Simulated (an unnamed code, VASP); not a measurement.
## SnO2 (Cassiterite): VASP beside the unnamed code

Wanted: the spread between two codes on one cell, functional and k mesh. The cell is taken from a series of runs on this material, whose earlier steps may have relaxed, scaled, displaced or heated it; both programs get it as it stands.

Program: the unnamed code. Level of theory: plane waves, with VASP 6.6.1 beside it; PBEsol. Results are calculated unless marked as measured.

### Step 1. Starting point

The structure is tetragonal, space group P4_2/mnm (No. 136). Conventional cell: a = 4.738 Å, b = 4.738 Å, c = 3.187 Å, α = 90.00°, β = 90.00°, γ = 90.00°. Nearest to Sn lie 6 O at 2.05 to 2.06 Å. Nearest to O lie 3 Sn at 2.05 to 2.06 Å. Farther neighbours and most contacts between anions are not listed.

### Step 2. The unnamed code: dielectric response, PBEsol

The unnamed code runs on its PAW soft_1 files.

The response to a field tests empty states and converges slowly with the mesh.

input.yaml

```yaml
crystal:
  lattice:
    - [4.738, 0.0, 0.0]
    - [0.0, 4.738, 0.0]
    - [0.0, 0.0, 3.1865]
  atoms:
    - { symbol: Sn, position: [0.0, 0.0, 0.0] }
    - { symbol: Sn, position: [0.5, 0.5, 0.5] }
    - { symbol: O, position: [0.3071, 0.3071, 0.0] }
    - { symbol: O, position: [0.1929, 0.8071, 0.5] }
    - { symbol: O, position: [0.6929, 0.6929, 0.0] }
    - { symbol: O, position: [0.8071, 0.1929, 0.5] }
kpoints:
  mp_grid: { grid: [7, 7, 9] }
scf:
  occupations: { method: fixed }
hamiltonian:
  xc: pbesol
  pseudopotentials: { kind: paw, paw: { folder: soft_1 }, xc_functional: pbe }
dielectric:
  field_mesh: kpoints
```

Command:

```bash
$ dft run input.yaml --threads 4 --pin off --max-ram 8192MiB --backend cpu --events-out ev --progress --plain --runs-dir out
```

Numbers of over 12 decimals in the logs are rounded to 6 here.

The log of the run:

```text
Engine: dft, aarch64-unknown-linux-gnu
Pseudopotentials: kind: paw
Pseudopotential: Sn, paw, valence charge 14, recommended cutoff 420 eV (normal), soft_1/Sn.paw
Pseudopotential: O, paw, valence charge 6, recommended cutoff 420 eV (normal), soft_1/O.paw
Functional definition: PBEsol
  exchange = pbesol_x
  correlation = pbesol_c
Crystal: 6 atoms, lattice volume = 71.533 Å³
Basis set: ecut = 420 eV, 1411 PW (Γ), exchange–correlation on 64×64×48 points (8 copies of the dense FFT grid, shifted against one another)
Bands: 32, of which v1, the nominal top of the filled ones, is band 26 counted from 1 (25 counted from 0)
Symmetry: 16 space group operations
k-points: 128 of 441 (irreducible under 2 space group operations, time reversal used)
Non-local potential: Sn, projectors of the file, l = 0: 2, l = 1: 2, l = 2: 2, l = 3: 1
Non-local potential: O, projectors of the file, l = 0: 2, l = 1: 2, l = 2: 1
PAW form: soft (Blöchl's): semilocal exchange-correlation on the pseudo side does not see the compensation charge
PAW frozen core: Sn, regenerated for the run's functional, and the local potential with it (the file was generated under x = pbe(κ = 0.804, μ = 0.219515), c = pbe(β = 0.066725))
PAW frozen core: O, regenerated for the run's functional, and the local potential with it (the file was generated under x = pbe(κ = 0.804, μ = 0.219515), c = pbe(β = 0.066725))
PAW one-centre angular grid: Sn, 590 points (default); XC on 64 Gauss nodes
PAW one-centre angular grid: O, 110 points (default); XC on 64 Gauss nodes
Initial density: superposition of atomic densities (chi_scale 0.1, normalization cell, long waves kept (reshape's long-wave potential 0.00 eV rms))
Initial wavefunctions: pseudopotential atomic-orbital guess
Functional: x = pbesol(κ = 0.804, μ = 0.123457), c = pbesol(β = 0.046)
SCF iter   1: F=—  HF=-14143.824811 eV  |F-HF|=—  |Δ(HF+E_count)|=         —  Δρ=7.13e-2  dr2=2.73e0  ethr=3.10e-3  ⟨swp⟩=4.1  Hψ=15956  notcnv=0  defer=508
preconditioner: auto → Resta (q_TF=auto, 2.587 Å⁻¹)  ε∞=3.5  [insulator: Δε(μ)=1.565 eV  Ē_g=20.044 eV  n_scr=18 (ndim 8)  ℏωp=31.7 eV  f_vac=0.000  ε∞_Penn≈3.5]
SCF iter   2: F=—  HF=-14143.282054 eV  |F-HF|=—  |Δ(HF+E_count)|=   5.43e-1  Δρ=3.54e-2  dr2=4.66e-1  ethr=3.10e-3  ⟨swp⟩=3.0  Hψ=8622  notcnv=0  defer=508
SCF iter   3: F=—  HF=-14143.218807 eV  |F-HF|=—  |Δ(HF+E_count)|=   6.32e-2  Δρ=1.07e-2  dr2=7.28e-2  ethr=8.96e-4  ⟨swp⟩=3.0  Hψ=5787  notcnv=0  defer=512
SCF iter   4: F=—  HF=-14143.212395 eV  |F-HF|=—  |Δ(HF+E_count)|=   6.41e-3  Δρ=1.93e-3  dr2=2.10e-3  ethr=1.40e-4  ⟨swp⟩=2.4  Hψ=5492  notcnv=0  defer=512
SCF iter   5: F=—  HF=-14143.213941 eV  |F-HF|=—  |Δ(HF+E_count)|=   1.55e-3  Δρ=6.80e-4  dr2=2.34e-4  ethr=4.05e-6  ⟨swp⟩=2.3  Hψ=6075  notcnv=0  defer=512
SCF iter   6: F=—  HF=-14143.214163 eV  |F-HF|=—  |Δ(HF+E_count)|=   2.22e-4  Δρ=8.65e-5  dr2=4.61e-6  ethr=4.50e-7  ⟨swp⟩=2.0  Hψ=5717  notcnv=0  defer=512
SCF iter   7: F=—  HF=-14143.214167 eV  |F-HF|=—  |Δ(HF+E_count)|=   4.04e-6  Δρ=1.29e-5  dr2=1.39e-7  ethr=8.86e-9  ⟨swp⟩=2.1  Hψ=6110  notcnv=0  defer=226
SCF iter   8: F=—  HF=-14143.214167 eV  |F-HF|=—  |Δ(HF+E_count)|=   1.21e-7  Δρ=2.36e-6  dr2=3.33e-9  ethr=2.67e-10  ⟨swp⟩=2.2  Hψ=6123  notcnv=0  defer=226
SCF iter   9: F=—  HF=-14143.214167 eV  |F-HF|=—  |Δ(HF+E_count)|=   3.68e-9  Δρ=4.77e-7  dr2=1.37e-10  ethr=6.40e-12  ⟨swp⟩=2.1  Hψ=6149  notcnv=0  defer=226
SCF iter  10: F=-14143.214167 eV  HF=-14143.214167 eV  |F-HF|=1.82e-12  |Δ(HF+E_count)|=  9.64e-11  Δρ=9.64e-8  dr2=3.74e-12  ethr=1.00e-12  ⟨swp⟩=8.7  Hψ=14872  notcnv=0
SCF 1 converged in 10 iterations: F = -14143.214167 eV  dr2 = 3.74e-12
  greatest PAW one-centre occupation: 0.997 electrons in one spin orbital (limit 2), on the Sn atom at site 1 (counted from 0), in its partial waves of l = 2
NSCF: frozen V_eff on 7 k-points
DFPT response loops at Γ: preconditioner auto → Resta (q_TF=auto, 2.587 Å⁻¹)  ε∞=7.1 (no band partly filled); β = 1.00, the filter's whole step (`scf.mixing.beta` (0.50) is not read by the response loops at its default; to damp them type it under 1.00, their step now; it binds the ground state too); Broyden in place of MSR1
WARN: field response: the 7×7×9 k-mesh looks too coarse for the field response at k = (0.0000, 0.0000, 0.0000), direct gap 1.181 eV: take ε∞, Z* and everything formed from them as unconverged in the mesh. The response there varies over an interband length of 2.25 Å as this mesh's differences read it, which a coarse mesh reads short; the mesh's real-space period, 28.7 Å, is under 14 times that, 31.5 Å: field_mesh: auto, beside no phonons.dynamical_quadrupoles, solves it inside a basis that this mesh spans and, under method: fd, where it gets none, on a denser mesh; else type a denser kpoints.mp_grid, and compare
SCF converged after 10 iterations
Free energy (F): -14143.214167 eV
Harris-Foulkes:  -14143.214167 eV  (|F-HF|=1.82e-12)
Internal energy: -14143.214167 eV  (E = F + TS)
E sigma→0 (E₀):  -14143.214167 eV
Fermi energy:    9.433095 eV
--- Per-component energies (eV) ---
  E_band       = -118.239785
  E_kinetic    = 1018.079390
  E_local      = -3163.521571  (includes V_loc(G=0)·N_el)
  E_nonlocal   = 506.626883
  E_hartree    = 1438.649754
  E_xc         = -530.908341
  E_vxc        = -522.914400  (∫ρ·V_xc dr)
  E_paw        = -9230.003281  (= ΣΔE_a)
  E_vpaw       = -833.813629  (= ΣTr[D̂ρ^β])
  E_aug_tail   = 0.003947  (compensation charges beyond the density's cutoff)
  E_ewald      = -4182.851779
  E_core_change = 0.710831  (= ΣΔE_core)
  E_smearing   = -0.000000  (= −TS)
  E_closure    = 0.000000  (closes the sum)
  Σ components = -14143.214167   (vs F -14143.214167, Δ=0.00e0)
--- Band table (eV; the first three rows and the last of 128) ---
  k-point 0: bands = [... 22 lower, 8.1951, 8.6464, 8.6464, 9.4331, 10.6142, 15.4767, 15.6291, 15.6291, ... 2 higher]
  k-point 1: bands = [... 22 lower, 7.7089, 8.6851, 8.6851, 9.3275, 11.4201, 15.7436, 16.1594, 16.1594, ... 2 higher]
  k-point 2: bands = [... 22 lower, 7.0076, 8.6196, 8.6196, 9.0252, 12.8550, 16.2166, 17.3842, 17.3842, ... 2 higher]
  k-point 127: bands = [... 22 lower, 8.2292, 8.3516, 8.5434, 8.6405, 14.2097, 14.4030, 17.1471, 17.1613, ... 2 higher]
--- Dielectric response (ions clamped): 2 representative field directions + reference, on 128 of 441 k-points (Σ response iterations 18) ---
  k mesh reduced under 2 symmetry operations, with k and −k counted as one. Each operation leaves every solved perturbation unchanged. A smaller set is not considered because the run solves the response to a homogeneous field
  ε∞ (high-frequency dielectric tensor):
        4.430504     0.000000    -0.000000
        0.000000     4.430504     0.000000
       -0.000000    -0.000000     4.757326
  Born effective charges Z* (e; rows j = field, columns β = displacement):
    site 0:
         4.11532    0.47007   -0.00000
         0.47007    4.11532   -0.00000
        -0.00000   -0.00000    4.52997
    site 1:
         4.11532   -0.47007   -0.00000
        -0.47007    4.11532   -0.00000
        -0.00000    0.00000    4.52997
    site 2:
        -2.05766   -0.73534    0.00000
        -0.73534   -2.05766    0.00000
         0.00000    0.00000   -2.26498
    site 3:
        -2.05766    0.73534    0.00000
         0.73534   -2.05766    0.00000
         0.00000   -0.00000   -2.26498
    site 4:
        -2.05766   -0.73534    0.00000
        -0.73534   -2.05766    0.00000
         0.00000    0.00000   -2.26498
    site 5:
        -2.05766    0.73534    0.00000
         0.73534   -2.05766    0.00000
         0.00000   -0.00000   -2.26498
  Z* charge neutrality: 1.548e-4 e pre-enforcement
  k-mesh period / interband length: 28.7 Å / 2.25 Å = 12.76 at k = (0.0000, 0.0000, 0.0000), direct gap 1.181 eV — UNDER 14: by this measure the k-mesh is too coarse for the response
```

Elapsed: 37 s, on 4 threads of Arm Neoverse V2, shared host; peak memory 1.2 GiB.

In the SCF lines HF is the Harris–Foulkes energy and dr2 the Hartree energy of the density residual, in eV; the loop may stop once dr2 is under the threshold and the program's other checks hold. Hψ counts applications of the Hamiltonian.

(Part 1 of 2 ends here.)

[Lines on the potential files, build, host, timing and source positions are cut from VASP's logs without a mark.]

[Logs are printed without paths, hosts, clocks, repeated set-up lines and the standing remarks that a program may print on its own settings, such as how far it seeks lower states.]

[Hosts, paths, dates, database ids (printed as entryN), source tags and the programs' standing remarks are cut or masked in the printed files.]

[VASP runs that did not converge can be left out without a line of their own.]
